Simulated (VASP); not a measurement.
# HCl on the (0 0 1) face of TiS2, part 5 of 5

Does HCl stick to the (0 0 1) face of TiS2, and does it stay whole? The molecule starts over a hollow site, tilted. The start is a cell from a database of measured crystal structures.

VASP 6.6.1, plane waves and PAW; the level of theory is named at each step.

So far. Step 4 (The free molecule): Energy at zero smearing: -6.10640 eV. Step 5 (Relaxing the adsorbed molecule): The run ended after 57 ionic steps, 1.346 eV below its first step, once the forces on the free atoms met EDIFFG = -0.03.

The database entry behind the starting cell is an old determination (1949), so it need not match the best structure at ambient conditions.

### Step 6. Potential and states with the molecule

Level of this step: revPBE with D3(BJ), no spin polarisation; plane waves and PAW (S, Ti, Cl, H) (VASP).

A static run like the clean slab's shows how the vacuum level shifts, by charge transfer, by any dipole of the adsorbate and by the slab's own rearrangement.

INCAR reads:

```
SYSTEM = Ti4HS8Cl
PREC = Normal
ENCUT = 300
EDIFF = 1E-06
NELM = 120
ISMEAR = 0
SIGMA = 0.05
LREAL = Auto
ALGO = Fast
GGA = RE
IVDW = 12
LORBIT = 11
LWAVE = .FALSE.
LCHARG = .TRUE.
NCORE = 4
IDIPOL = 3
LDIPOL = .TRUE.
DIPOL = 0.5 0.5 0.462
LVHAR = .TRUE.
LVACPOTAV = .TRUE.
NEDOS = 1500
```

POSCAR reads:

```
Ti4HS8Cl
1.0
    6.8240011452      0.0000000000      0.0000000000
   -3.4120005726      5.9097583472      0.0000000000
    0.0000000000      0.0000000000     22.0599000000
S Ti Cl H
8 4 1 1
Direct
    0.3333333300      0.1666666700      0.3667287700
    0.3333333300      0.6666666700      0.3667287700
    0.8333333300      0.1666666700      0.3667287700
    0.8333333300      0.6666666700      0.3667287700
    0.1701205660      0.3375889831      0.4960413803
    0.1621614987      0.8320263567      0.4958858591
    0.6667538542      0.3287253893      0.4954606061
    0.6662349127      0.8332185422      0.4949079837
    0.9997969895      0.9838742324      0.4311099497
    0.9990358400      0.4997845910      0.4314940485
    0.5153071992      0.0143667908      0.4305782783
    0.4842397629      0.4998878364      0.4311654628
    0.7896414164      0.6054814601      0.6366539073
    0.9486741070      0.7932435853      0.6585442788
```

KPOINTS reads:

```
Automatic mesh
0
Gamma
3 3 1
0 0 0
```

The projector-augmented-wave data sets are S, Ti, Cl and H (PBE family, release 64).

On the command line:

```bash
mpirun -np 4 vasp_std
```

Output:

```text
[... set-up lines as in an earlier step ...]
 entering main loop
       N       E                     dE             d eps       ncg     rms          rms(c)
DAV:   1     0.536408207154E+03    0.53641E+03   -0.18209E+04   448   0.789E+02
DAV:   2     0.171754494484E+02   -0.51923E+03   -0.51129E+03   628   0.230E+02
DAV:   3    -0.923061003711E+02   -0.10948E+03   -0.10851E+03   520   0.111E+02
DAV:   4    -0.973602940325E+02   -0.50542E+01   -0.50401E+01   544   0.294E+01
DAV:   5    -0.974985567656E+02   -0.13826E+00   -0.13818E+00   600   0.511E+00    0.370E+01
RMM:   6    -0.843592624998E+02    0.13139E+02   -0.12360E+02   491   0.433E+01    0.138E+01
RMM:   7    -0.818605968910E+02    0.24987E+01   -0.27694E+01   440   0.281E+01    0.158E+01
RMM:   8    -0.816963933922E+02    0.16420E+00   -0.12447E+01   447   0.164E+01    0.734E+00
RMM:   9    -0.816023206838E+02    0.94073E-01   -0.24630E+00   530   0.661E+00    0.148E+00
RMM:  10    -0.815581034994E+02    0.44217E-01   -0.71014E-01   530   0.295E+00    0.131E+00
RMM:  11    -0.815360915882E+02    0.22012E-01   -0.24702E-01   486   0.280E+00    0.615E-01
RMM:  12    -0.815356402761E+02    0.45131E-03   -0.49980E-02   537   0.977E-01    0.362E-01
RMM:  13    -0.815332130845E+02    0.24272E-02   -0.21777E-02   531   0.618E-01    0.146E-01
RMM:  14    -0.815324020438E+02    0.81104E-03   -0.42955E-03   527   0.288E-01    0.801E-02
RMM:  15    -0.815306427011E+02    0.17593E-02   -0.55545E-03   521   0.212E-01    0.908E-02
RMM:  16    -0.815303337802E+02    0.30892E-03   -0.19517E-03   521   0.182E-01    0.393E-02
RMM:  17    -0.815306847377E+02   -0.35096E-03   -0.17296E-03   532   0.117E-01    0.763E-02
RMM:  18    -0.815308973795E+02   -0.21264E-03   -0.20916E-03   567   0.148E-01    0.491E-02
RMM:  19    -0.815309040835E+02   -0.67039E-05   -0.22238E-04   499   0.758E-02    0.198E-02
RMM:  20    -0.815309610433E+02   -0.56960E-04   -0.57372E-05   543   0.272E-02    0.203E-02
RMM:  21    -0.815311380564E+02   -0.17701E-03   -0.23533E-05   478   0.200E-02    0.217E-02
RMM:  22    -0.815312077636E+02   -0.69707E-04   -0.71400E-05   580   0.321E-02    0.663E-03
RMM:  23    -0.815312504869E+02   -0.42723E-04   -0.13108E-05   488   0.109E-02    0.820E-03
RMM:  24    -0.815313062541E+02   -0.55767E-04   -0.68375E-06   443   0.111E-02    0.211E-03
RMM:  25    -0.815313377896E+02   -0.31535E-04   -0.28040E-06   341   0.556E-03    0.206E-03
RMM:  26    -0.815313507345E+02   -0.12945E-04   -0.14638E-06   304   0.461E-03    0.227E-03
RMM:  27    -0.815313579143E+02   -0.71799E-05   -0.95977E-07   288   0.440E-03    0.119E-03
RMM:  28    -0.815313630104E+02   -0.50960E-05   -0.31178E-07   268   0.218E-03    0.904E-04
RMM:  29    -0.815313655935E+02   -0.25831E-05   -0.11629E-07   200   0.140E-03    0.561E-04
RMM:  30    -0.815313672738E+02   -0.16803E-05   -0.52750E-08   142   0.107E-03    0.417E-04
RMM:  31    -0.815313686811E+02   -0.14073E-05   -0.90276E-08   170   0.118E-03    0.450E-04
RMM:  32    -0.815313693309E+02   -0.64978E-06   -0.17884E-08   113   0.916E-04
 [... a notice as in an earlier step ...]

   1 F= -.88439316E+02 E0= -.88439315E+02  d E =-.184519E-05
```

Wall time 28 s (4 MPI ranks of Intel Xeon Platinum 8259CL at 2.50GHz (Skylake/Cascade Lake), shared host); peak memory 0.69 GiB.

Parts of OUTCAR (step 6):

```text
   NELECT =      72.0000    total number of electrons

 dipolmoment           0.000000      0.000000     -0.086960 electrons x Angstroem

 E-fermi :  -2.9522

 k-point     1 :       0.0000    0.0000    0.0000
  band No.  band energies     occupation
    ...
     32      -4.2796      2.00000
     33      -4.2491      2.00000
     34      -4.1991      2.00000
     35      -3.1103      1.99999
     36      -3.0961      1.99995
     37      -2.8095      0.00005
     38      -2.5691      0.00000
     39      -2.5526      0.00000
     40      -2.4133      0.00000
     41      -2.4090      0.00000
    ...

 Edisp (eV)   -6.90795

  Total      -5.45152    -5.26630    -0.65243    -0.00684     0.16691     0.03241
  in kB      -9.81784    -9.48427    -1.17498    -0.01232     0.30059     0.05837
  external pressure =       -6.83 kB  Pullay stress =        0.00 kB

 POSITION                                       TOTAL-FORCE (eV/Angst)
 -----------------------------------------------------------------------------------
      1.70600      0.98496      8.09000        -0.030749     -0.000563      0.071366
     -0.00000      3.93984      8.09000         0.023373     -0.203870     -0.025484
      5.11800      0.98496      8.09000        -0.131819      0.070245     -0.038362
      3.41200      3.93984      8.09000         0.137549      0.101985     -0.008321
      0.00905      1.99507     10.94262        -0.009465     -0.006570      0.002672
     -1.73228      4.91707     10.93919        -0.005119      0.003424      0.002746
      3.42832      1.94269     10.92981         0.002353     -0.002017     -0.006016
      1.70345      4.92412     10.91762         0.006371      0.008392      0.000195
      3.46564      5.81446      9.51024        -0.005991      0.008227      0.005182
      5.11216      2.95361      9.51872         0.011039     -0.002118     -0.005912
      3.46744      0.08490      9.49851        -0.002843      0.000613      0.003831
      1.59884      2.95422      9.51147        -0.002551      0.000369     -0.004944
      3.32261      3.57825     14.04452         0.010575      0.010654      0.008394
      3.76721      4.68788     14.52742        -0.002725      0.011231     -0.005348
 -----------------------------------------------------------------------------------
    total drift:                               -0.004425     -0.001447     -0.029888

  FREE ENERGIE OF THE ION-ELECTRON SYSTEM (eV)
  ---------------------------------------------------
  free  energy   TOTEN  =       -88.4393162328 eV

  energy  without entropy=      -88.4393143876  energy(sigma->0) =      -88.43931531

 vacuum level on the upper side and lower side of the slab         2.439         2.830

[... 6 parts as in an earlier step ...]

[... 10 further parts left out ...]
```

Numbers from this step:

```yaml
electronic_cycles: 32
fermi_energy: -2.952 eV
dipole_moment: 0, 0, -0.08696 e·Å
vacuum_levels: 2.439, 2.83 eV
ionisation_potential: 5.535 eV
electron_affinity: 5.248 eV
```

The density of states has structure finer than the step of the table below, so its rows give means over 1 eV, whole bins alone (the curve runs from -12.0 to 2.71 eV). Peaks (eV: height): total -11.8: 55.1, -11.7: 38.3, -3.8: 32.6, -2.3: 37.9; S s -11.8: 36.4, -11.7: 25.8; S p -3.8: 12.1, -1.6: 12.7, -1.2: 13.1, -0.7: 12.5; Ti s -4.4: 3.37, -4.1: 1.28, -4.0: 1.41, -3.5: 1.49; Ti p -3.8: 3.47, -2.7: 1.68, -1.6: 2.44, -1.2: 2.66.

Density of states against energy, zero at the valence-band top; means over each step; 7 of 8 lines; values in states/eV/cell:

| energy (eV) | total | S s | S p | Ti s | Ti p | Ti d | Cl p |
| --- | --- | --- | --- | --- | --- | --- | --- |
| -7 | 0 | 0 | 0 | 0 | 0 | 0 | 0 |
| -6 | 1.99 | 4.6e-4 | 0.00435 | 6.6e-4 | 5.3e-4 | 0.00114 | 0.951 |
| -5 | 0.734 | 0.00374 | 0.240 | 0.110 | 0.00173 | 0.0919 | 5.9e-4 |
| -4 | 13.1 | 0.196 | 4.57 | 0.819 | 0.792 | 1.75 | 0.0320 |
| -3 | 11.2 | 0.118 | 3.92 | 0.203 | 0.428 | 2.77 | 0.277 |
| -2 | 18.7 | 0.156 | 6.22 | 0.198 | 0.807 | 3.56 | 2.22 |
| -1 | 7.83 | 0.0323 | 3.86 | 0.0198 | 0.613 | 0.749 | 0.0361 |
| 0 | 1.78 | 0.0138 | 0.286 | 0.0304 | 0.0161 | 1.07 | 7.9e-4 |
| 1 | 9.35 | 0.0267 | 1.06 | 0.0727 | 0.135 | 6.65 | 0.00259 |
| 2 | 5.34 | 0.00296 | 0.564 | 0.00522 | 0.0763 | 4.09 | 0.00274 |

Zero at the Fermi level. Table of planar average of the electrostatic potential by height:

height (Å), planar average of the electrostatic potential (eV) and a bar from the least value:
```
        0        5.8 ##############################
        1        5.8 ##############################
        2        5.8 ##############################
        3        5.8 ##############################
        4        5.8 ##############################
        5        5.8 ##############################
        6        5.7 ##############################
        7        4.4 ############################
        8      -11.2 
        9       -3.3 ##############
       10       -3.2 ##############
       11      -11.4 
       12        4.2 ###########################
       13        5.3 #############################
       14        1.3 ######################
       15        4.8 ############################
       16        5.4 #############################
       17        5.4 #############################
       18        5.4 #############################
       19        5.4 #############################
       20        5.4 #############################
       21        5.5 ##############################
```

Density of states in the PAW spheres, an atom over height of the layer and energy from the Fermi level.

Ten even steps from '_' (0.00 states/eV) to '@' (3.83 states/eV), each cell a mean:
```
__::______
__________
__________
..__..____
..__..____
......____
......____
::--::@@__
::==::++__
..::..____
__..______
::::::____
......____
__________
__________
__________
__________
______**::
__________
__________
__________
__________
```
Columns: height of the layer (Å) from 8.1 to 14.5 (not evenly spaced); rows upwards: energy from the Fermi level (eV) from -7.9 to 0.5.

Force by atom:

| atom | x (eV/Å) | y (eV/Å) | z (eV/Å) | size |
| --- | --- | --- | --- | --- |
| S1 | -0.031 | -0.001 | 0.071 | 0.078 |
| S2 | 0.023 | -0.204 | -0.025 | 0.207 |
| S3 | -0.132 | 0.070 | -0.038 | 0.154 |
| S4 | 0.138 | 0.102 | -0.008 | 0.171 |
| S5 | -0.009 | -0.007 | 0.003 | 0.012 |
| S6 | -0.005 | 0.003 | 0.003 | 0.007 |
| S7 | 0.002 | -0.002 | -0.006 | 0.007 |
| S8 | 0.006 | 0.008 | 0.000 | 0.011 |
| Ti9 | -0.006 | 0.008 | 0.005 | 0.011 |
| Ti10 | 0.011 | -0.002 | -0.006 | 0.013 |
| Ti11 | -0.003 | 0.001 | 0.004 | 0.005 |
| Ti12 | -0.003 | 0.000 | -0.005 | 0.006 |
| Cl13 | 0.011 | 0.011 | 0.008 | 0.017 |
| H14 | -0.003 | 0.011 | -0.005 | 0.013 |

Valence density in the ca plane at fractional y = 0.014, with atoms of Ti within 0.2 Å of it. It is the smooth field of the valence electrons, not physical close to the nuclei.

Ten even steps from '0' (0.0 e/Å³) to '9' (1.0 e/Å³), each cell a mean:
```
00000000000000001126652100000000000000000000
00000000000000012223221111000000000000000000
00000000000000123332112221100000000000000000
00000000000000245532112332100000000000000000
00000000000000246532112332100000000000000000
00000000000000134432112222100000000000000000
00000000000000012223332211000000000000000000
00000000000000001125762110000000000000000000
00000000000000000127972100000000000000000000
00000000000000001125752100000000000000000000
00000000000000012222222111000000000000000000
00000000000000124432112221100000000000000000
00000000000000245532112332100000000000000000
00000000000000246532112332100000000000000000
00000000000000134432112332100000000000000000
00000000000000012223222211000000000000000000
00000000000000001125652110000000000000000000
00000000000000000126972100000000000000000000
```
Columns run along c (16.0 Å, from fractional 0.10 to 0.83 of the cell), rows up along a (6.8 Å). Atoms in or near the plane, at fractional coordinates: Ti at (0.43, 0.00), Ti at (0.43, 0.52).

Electrostatic potential energy in the ca plane at fractional y = 0.014, with atoms of Ti within 0.2 Å of it. With pseudopotentials it is smooth inside the atoms' cores, unlike the true potential.

Ten even steps from '0' (-13 eV) to '9' (3 eV), each cell a mean:
```
99999999999999987410000378999999999999999999
99999999999999987531002578999999999999999999
99999999999999865554345677899999999999999999
99999999999998741356676656899999999999999999
99999999999998741356666556899999999999999999
99999999999999864444345667899999999999999999
99999999999999886521002578999999999999999999
99999999999999987300000378999999999999999999
99999999999999987300000368999999999999999999
99999999999999987300000378999999999999999999
99999999999999987521012578999999999999999999
99999999999999865554345677899999999999999999
99999999999998741356666656899999999999999999
99999999999998741356666556799999999999999999
99999999999999864444345667899999999999999999
99999999999999886521002578999999998899999999
99999999999999987410000378999999988899999999
99999999999999987300000368999999998899999999
```
Columns run along c (16.0 Å, from fractional 0.10 to 0.83 of the cell; values clipped at the 3rd and 97th percentile), rows up along a (6.8 Å). Atoms in or near the plane, at fractional coordinates: Ti at (0.43, 0.00), Ti at (0.43, 0.52).

The map of layer states is cut here 0.5 eV above the Fermi level, so it leaves out the states above that.

At the end the adsorbate's closest contact with the slab is Cl-S at 3.52 Å, 1.64 Å to the side of the slab's atom, and its lowest atom lies 3.10 Å above the highest atom of the slab.

The vacuum levels are read from the flat parts of the potential; the two faces differ by 0.39 eV, the step that the slab's dipole of -0.087 e·Å makes.

VASP counts the dipole in electrons times Å, so a positive number points the physical dipole along −c.

The program found no field-free point at its default tolerance, but its printed level agrees with the flat part of the planar average.

### Step 7. Derived quantities

This step: slab, revPBE + D3(BJ); plane waves and PAW (VASP 6.6.1).

No new run; the numbers come from the runs before.

This step gave:

| Property | Result |
| --- | --- |
| adsorption energy | -0.2437 eV |
| shortest molecule-surface distance | 3.520 Å |
| nearest pair | Cl-S |
| change of the upper vacuum level against the lower | -0.387 eV |

Adsorption energy = -88.439 eV (slab with the molecule) less -82.089 eV (clean slab) less -6.106 eV (free molecule), all at zero smearing; the cell's area is 40.3 Å².

### Step 8. Summary of results

```json
{"adsorption energy": "-0.244 eV", "shortest molecule-surface distance": "3.52 Å", "nearest pair": "Cl-S", "change of the upper vacuum level against the lower": "-0.387 eV"}
```

**Reading.** HCl binds by 0.24 eV, with Cl-S at 3.52 Å as the closest contact, and the upper vacuum level falls by 0.39 eV. At the end the adsorbate's closest contact with the slab is Cl-S at 3.52 Å, 1.64 Å to the side of the slab's atom, and its lowest atom lies 3.10 Å above the highest atom of the slab. The most stretched bond, Cl-H, goes from 1.29 Å in the free molecule to 1.29 Å, so the molecule stays whole. The closest contact is 1.70 times the sum of the covalent radii, too long for a chemical bond. All runs with the molecule are without spin. The energy includes any attraction or repulsion between the molecule and its images. The energy holds no zero-point or thermal part and belongs to this coverage, this thin slab and the geometry reached, which no test shows to be a minimum. The cell in the plane was kept as given and was not relaxed here. One of the two slabs has a clear gap and the other none or next to none, so the change given is that of the upper vacuum level against the lower one. The clean slab kept its symmetry, so a distortion of the slab may have come with the molecule and entered the energy. The slab is a single thin layer, with no crystal below it.

[Lines on the potential files, build, host, timing and source positions are cut from VASP's logs without a mark.]

[Logs are printed without paths, hosts, clocks, repeated set-up lines and the standing remarks that a program may print on its own settings, such as how far it seeks lower states.]

[Hosts, paths, dates, database ids (printed as entryN), source tags and the programs' standing remarks are cut or masked in the printed files.]

[Runs that stopped without an error message from VASP are left out.]

[In band tables of VASP the shares of atoms and orbitals are scaled to a sum of 1 inside the atoms' spheres.]
